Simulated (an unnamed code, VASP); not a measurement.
# HfS2 in two plane-wave programs, part 2 of 2

Aim: how closely do two programs agree when they are given the same cell, functional and k mesh? The cell is taken from a series of runs on this material, whose earlier steps may have relaxed, scaled, displaced or heated it; both programs get it as it stands. Other levels of theory on this material are compared in a session of their own.

VASP 6.6.1 and the unnamed code.

So far: The starting structure; VASP: relaxation of cell and atoms, LDA.

## 3. The unnamed code: relaxation of cell and atoms, LDA

Level of this step: the unnamed code beside VASP: Kohn-Sham DFT, plane waves, LDA (unnamed code).

The unnamed code runs on its PAW soft_1 files.

The same cell, functional (in two slightly different forms), mesh and smearing now go to the unnamed code.

Input file input.yaml:

```yaml
crystal:
  lattice:
    - [3.5597093093, 0.0, 0.0]
    - [-1.7798546547, 3.0827986919, 0.0]
    - [0.0, 0.0, 5.682294725]
  atoms:
    - { symbol: Hf, position: [0.0, 0.0, 0.0] }
    - { symbol: S, position: [0.6666666667, 0.3333333333, 0.7454739551] }
    - { symbol: S, position: [0.3333333333, 0.6666666667, 0.2545260449] }
kpoints:
  mp_grid: { grid: [6, 6, 4] }
hamiltonian:
  xc: lda
  pseudopotentials: { kind: paw, paw: { folder: soft_1 }, xc_functional: pbe }
scf:
  occupations: { method: gaussian, width: 0.02 }
output:
  forces: true
  stress: true
  eigenvalues: true
basis:
  ecutwfc: 260.0
relax:
  adjacent_minimum: "off"
  f_tol: 0.005
  max_steps: 80
  cell: { stress_tol: 0.05 }
```

Started as:

```
$ dft run input.yaml --threads 4 --pin off --max-ram 8192MiB --backend cpu --events-out ev --progress --plain --runs-dir out
```

Numbers of over 12 decimals in the logs are rounded to 6 here.

Log:

```text
Warning: basis.ecutwfc = 260 eV is below the records' recommended 420 eV, and the density's cutoff is lower with it unless basis.ecutrho_ratio is high enough to keep the records' density cutoff: compare with a run at a higher cutoff
Engine: dft, x86_64-unknown-linux-gnu
Pseudopotentials: kind: paw
Pseudopotential: Hf, paw, valence charge 26, recommended cutoff 420 eV (normal), soft_1/Hf.paw
Pseudopotential: S, paw, valence charge 6, recommended cutoff 420 eV (normal), soft_1/S.paw
Functional definition: SPW92
  exchange = slater_x
  correlation = pw_c
Crystal: 3 atoms, lattice volume = 62.357 Å³
Basis set: ecut = 260 eV, 603 PW (Γ)
Bands: 23, of which v1, the nominal top of the filled ones, is band 19 counted from 1 (18 counted from 0)
Symmetry: 12 space group operations
Space group: P-3m1 (ITA 164), of the structure as read, at distance tolerance 4.0e-5 Å
k-points: 24 of 144
Non-local potential: Hf, projectors of the file, l = 0: 3, l = 1: 2, l = 2: 2, l = 3: 3
Non-local potential: S, projectors of the file, l = 0: 2, l = 1: 2, l = 2: 1
PAW form: soft (Blöchl's): semilocal exchange-correlation on the pseudo side does not see the compensation charge
PAW frozen core: Hf, regenerated for the run's functional, and the local potential with it (the file was generated under x = pbe(κ = 0.804, μ = 0.219515), c = pbe(β = 0.066725))
PAW frozen core: S, regenerated for the run's functional, and the local potential with it (the file was generated under x = pbe(κ = 0.804, μ = 0.219515), c = pbe(β = 0.066725))
PAW one-centre angular grid: Hf, 590 points (default); XC on 64 Gauss nodes
PAW one-centre angular grid: S, 110 points (default); XC on 64 Gauss nodes
Initial density: superposition of atomic densities (chi_scale 0.1, normalization cell, long waves kept (reshape's long-wave potential 0.06 eV rms))
Initial wavefunctions: pseudopotential atomic-orbital guess
Functional: x = slater, c = lda
SCF iter   1: F=—  HF=-17222.568070 eV  |F-HF|=—  |Δ(HF+E_count)|=         —  Δρ=6.55e-2  dr2=8.94e0  ethr=3.10e-3  ⟨swp⟩=6.0  Hψ=2522  notcnv=0
preconditioner: auto → Resta (q_TF=auto, 2.512 Å⁻¹)  ε∞=5.3  [insulator: Δε(μ)=0.064 eV  Ē_g=12.462 eV  σ=0.020 eV  W_gap=0.67  n_scr=22 (ndim 8)  ℏωp=25.8 eV  f_vac=0.010  D(μ)=1.07/eV (n_scr^D=2)  ε∞_Penn≈5.3]
SCF iter   2: F=—  HF=-17220.984269 eV  |F-HF|=—  |Δ(HF+E_count)|=    1.58e0  Δρ=3.09e-2  dr2=1.92e0  ethr=3.10e-3  ⟨swp⟩=3.0  Hψ=976  notcnv=0
SCF iter   3: F=—  HF=-17220.507734 eV  |F-HF|=—  |Δ(HF+E_count)|=   4.77e-1  Δρ=5.66e-3  dr2=3.20e-2  ethr=3.10e-3  ⟨swp⟩=2.9  Hψ=828  notcnv=0
SCF iter   4: F=—  HF=-17220.501197 eV  |F-HF|=—  |Δ(HF+E_count)|=   6.54e-3  Δρ=1.62e-3  dr2=1.61e-3  ethr=8.41e-5  ⟨swp⟩=3.0  Hψ=1277  notcnv=0
SCF iter   5: F=—  HF=-17220.501083 eV  |F-HF|=—  |Δ(HF+E_count)|=   1.14e-4  Δρ=3.26e-4  dr2=9.28e-5  ethr=4.25e-6  ⟨swp⟩=2.9  Hψ=990  notcnv=0
SCF iter   6: F=—  HF=-17220.501097 eV  |F-HF|=—  |Δ(HF+E_count)|=   1.37e-5  Δρ=1.03e-4  dr2=9.76e-6  ethr=2.44e-7  ⟨swp⟩=2.0  Hψ=871  notcnv=0
SCF iter   7: F=—  HF=-17220.501100 eV  |F-HF|=—  |Δ(HF+E_count)|=   3.51e-6  Δρ=3.03e-5  dr2=5.95e-7  ethr=2.57e-8  ⟨swp⟩=2.9  Hψ=1006  notcnv=0
SCF iter   8: F=-17220.501100 eV  HF=-17220.501100 eV  |F-HF|=1.22e-8  |Δ(HF+E_count)|=   1.34e-7  Δρ=9.50e-6  dr2=6.07e-8  ethr=2.63e-10  ⟨swp⟩=6.3  Hψ=2491  notcnv=0
SCF 1 converged in 8 iterations: F = -17220.501100 eV  dr2 = 6.07e-8
  greatest PAW one-centre occupation: 0.999 electrons in one spin orbital (limit 2), on the Hf atom at site 0 (counted from 0), in its partial waves of l = 0
relax step   1: F+E_penalty+E_count = -17220.50110015 eV  Δ(F+E_penalty+E_count) = +0.000e0 eV  max|allowed force component| = 3.583e-4 eV/Å  Δτ_max = 0.0000 Å  P = -0.008 GPa  Ω = 62.357 Å³  (8 SCF iters, dr2 threshold 1.00e-7 eV, accepted)
Initial density: handed on by an earlier stage of this run
Initial wavefunctions: pseudopotential atomic-orbital guess (no wavefunctions were taken with the density)
iter 1 solved again at ethr=7.35e-7 eV; its pass at ethr=3.10e-3 eV (dr2=2.79e-4 eV) is discarded
SCF iter   1: F=—  HF=-17220.501099 eV  |F-HF|=—  |Δ(HF+E_count)|=         —  Δρ=8.35e-6  dr2=6.50e-8  ethr=7.35e-7  ⟨swp⟩=3.3  Hψ=3897  notcnv=0
eigensolver tolerance schedule: the retry pair's looser diagonalisation over-reported the residual by 4293.12 of it (diagonalisation noise at an unbounded share of the residual, at the tolerance the schedule requests for it); recorded, not acted on — ethr = c·dr2/N_el stays at c = 1.0e-1
preconditioner: auto → Resta (q_TF=auto, 2.512 Å⁻¹)  ε∞=5.2  [insulator: Δε(μ)=0.525 eV  Ē_g=12.531 eV  σ=0.020 eV  W_gap=1.00  n_scr=22 (ndim 8)  ℏωp=25.8 eV  f_vac=0.030  D(μ)=0.00/eV (n_scr^D=0)  ε∞_Penn≈5.2]
SCF iter   2: F=—  HF=-17220.501100 eV  |F-HF|=—  |Δ(HF+E_count)|=   7.63e-7  Δρ=6.30e-6  dr2=2.78e-8  ethr=1.71e-10  ⟨swp⟩=3.2  Hψ=1192  notcnv=0
SCF iter   3: F=—  HF=-17220.501100 eV  |F-HF|=—  |Δ(HF+E_count)|=  5.53e-10  Δρ=2.55e-6  dr2=6.09e-9  ethr=7.31e-11  ⟨swp⟩=2.3  Hψ=1014  notcnv=0
SCF iter   4: F=—  HF=-17220.501100 eV  |F-HF|=—  |Δ(HF+E_count)|=   1.46e-9  Δρ=1.33e-6  dr2=1.54e-9  ethr=1.60e-11  ⟨swp⟩=1.0  Hψ=552  notcnv=0
SCF iter   5: F=—  HF=-17220.501100 eV  |F-HF|=—  |Δ(HF+E_count)|=  3.57e-10  Δρ=3.54e-7  dr2=1.20e-10  ethr=4.05e-12  ⟨swp⟩=2.0  Hψ=951  notcnv=0
SCF iter   6: F=—  HF=-17220.501100 eV  |F-HF|=—  |Δ(HF+E_count)|=  1.82e-11  Δρ=1.53e-7  dr2=3.34e-11  ethr=1.00e-12  ⟨swp⟩=6.3  Hψ=2501  notcnv=0
SCF iter   7: F=-17220.501100 eV  HF=-17220.501100 eV  |F-HF|=7.28e-12  |Δ(HF+E_count)|=  3.64e-12  Δρ=7.33e-8  dr2=5.65e-12  ethr=1.00e-12  ⟨swp⟩=6.0  Hψ=2181  notcnv=0
SCF 2 converged in 7 iterations: F = -17220.501100 eV  dr2 = 5.65e-12
relax step   2: F+E_penalty+E_count = -17220.50110017 eV  Δ(F+E_penalty+E_count) = -1.612e-8 eV  max|allowed force component| = 3.343e-4 eV/Å  Δτ_max = 0.0000 Å  P = -0.008 GPa  Ω = 62.357 Å³  stress off target by 3.96e-2 GPa  SCF on the basis re-selected at this cell (its energy is not comparable with the rows above)  (7 SCF iters)
basis re-selected at this cell: Δ(F+E_penalty+E_count) = -1.612e-8 eV, ΔP = -0.000 GPa vs the last step (what re-selecting the basis moved, of the pressure what is left beyond the Pulay correction that the steps carried, after the strain that the cell walked since its last selection, with what the two solves' SCF thresholds leave and, on support functions, any second-order correction that the steps lacked; it is no m [...]
SCF converged after 7 iterations
Free energy (F): -17220.501100 eV
Harris-Foulkes:  -17220.501100 eV  (|F-HF|=7.28e-12)
Internal energy: -17220.501100 eV  (E = F + TS)
E sigma→0 (E₀):  -17220.501100 eV
Fermi energy:    9.759099 eV
--- Per-component energies (eV) ---
  E_band       = -227.803484
  E_kinetic    = 623.226970
  E_local      = -9203.282223  (includes V_loc(G=0)·N_el)
  E_nonlocal   = 172.717134
  E_hartree    = 4376.224080
  E_xc         = -441.723926
  E_vxc        = -422.038253  (∫ρ·V_xc dr)
  E_paw        = -8637.221318  (= ΣΔE_a)
  E_vpaw       = -150.875483  (= ΣTr[D̂ρ^β])
  E_aug_tail   = 0.000230  (compensation charges beyond the density's cutoff)
  E_ewald      = -4113.205530
  E_core_change = 2.763483  (= ΣΔE_core)
  E_smearing   = -0.000000  (= −TS)
  E_closure    = 0.000000  (closes the sum)
  Σ components = -17220.501100   (vs F -17220.501100, Δ=0.00e0)
--- Forces (eV/Å), atoms counted from 1 ---
  atom   1  Hf     0.00000000     0.00000000     0.00000000
  atom   2  S     -0.00000000     0.00000000    -0.00033433
  atom   3  S      0.00000000    -0.00000000     0.00033433
  max |Σ_I F_I| component: 9.25e-18 eV/Å
--- Stress (GPa, compression-positive) ---
        0.008039      -0.000000      -0.000000
        0.000000       0.008039       0.000000
       -0.000000       0.000000      -0.039641
  P = ⅓ Tr σ = -0.0079 GPa (-0.079 kbar)
--- Band table (eV; the first three rows and the last of 24) ---
  k-point 0: bands = [... 15 lower, 6.3768, 9.3211, 9.3211, 9.4972, 11.0809, 11.0809, 11.6187, 14.5583]
  k-point 1: bands = [... 15 lower, 6.4068, 8.3831, 9.2117, 9.2117, 11.0520, 11.0520, 11.9180, 14.8574]
  k-point 2: bands = [... 15 lower, 6.4383, 7.1214, 9.1071, 9.1071, 11.0245, 11.0245, 12.0232, 15.2011]
  k-point 23: bands = [... 15 lower, 5.4166, 6.7810, 7.3744, 7.3744, 11.9995, 12.4280, 12.4280, 15.7204]
--- Relaxed structure (1 steps of the walk, 1 accepted, 1 SCFs on fresh bases) ---
  F+E_penalty+E_count = -17220.50110017 eV   max|allowed force component| = 3.343e-4 eV/Å   (the final SCF, on the basis selected at the relaxed cell)
  cell:  # Å, volume = 62.3567 Å³
    - [3.559709, 2.886753953520063e-11, 0.0]
    - [-1.779855, 3.082799, 0.0]
    - [0.0, 0.0, 5.682294725]
  atoms:
    - { symbol: Hf, position: [0.0, 0.0, 0.0] }
    - { symbol: S, position: [0.666667, 0.333333, 0.7454739551] }
    - { symbol: S, position: [0.333333, 0.666667, 0.2545260449] }
```

Elapsed: 2.5 s, on 4 threads of Intel Xeon at 2.50GHz (Skylake/Cascade Lake), shared host; peak memory 0.34 GiB.

Reading the cycles: dr2 is the Hartree energy of the density residual (eV), the measure of convergence; HF is the Harris–Foulkes estimate of the energy, which meets the free energy F at convergence.

## 4. Side by side

Known differences besides the potentials themselves: the data sets hold 38 valence electrons in the unnamed code (on its PAW soft_1 files) and 22 in VASP; the cutoff is 260 eV in the unnamed code and 500 eV in VASP; VASP's log shows a relativistic correction to its local exchange, the unnamed code's none; the unnamed code adds a Pulay correction to the stress that steers its cell, VASP none; the unnamed code's log warns that its cutoff lies below the recommended one. Total energies have different zeros and are not compared.

The two programs side by side:

| quantity | unnamed code | VASP | difference |
| --- | --- | --- | --- |
| volume (Å³) | 62.36 | 62.17 | +0.30 % |
| edge a after relaxation, in the typed setting (Å) | 3.560 | 3.559 | +0.02 % |
| edge c after relaxation, in the typed setting (Å) | 5.682 | 5.667 | +0.26 % |

## 5. Outcome

| Quantity | Value |
| --- | --- |
| difference in volume (relaxation of cell and atoms, LDA) | 0.30 % |

**Reading.** The difference in volume is 0.30 % (relaxation of cell and atoms, LDA), within the 1.2 % picked in this series as the mark of a large difference, as far as the stopping tolerances let one tell. The data sets hold unlike numbers of valence electrons (38 in the unnamed code and 22 in VASP), so part of the differences may come from the potentials. 6 further pairs of this series are not shown here. Such differences can come from data sets, numerical settings and the points named under the comparisons, not from the functional's error against experiment.

[Lines on the potential files, build, host, timing and source positions are cut from VASP's logs without a mark.]

[Logs are printed without paths, hosts, clocks, repeated set-up lines and the standing remarks that a program may print on its own settings, such as how far it seeks lower states.]

[Hosts, paths, dates, database ids (printed as entryN), source tags and the programs' standing remarks are cut or masked in the printed files.]

[VASP runs that did not converge can be left out without a line of their own.]
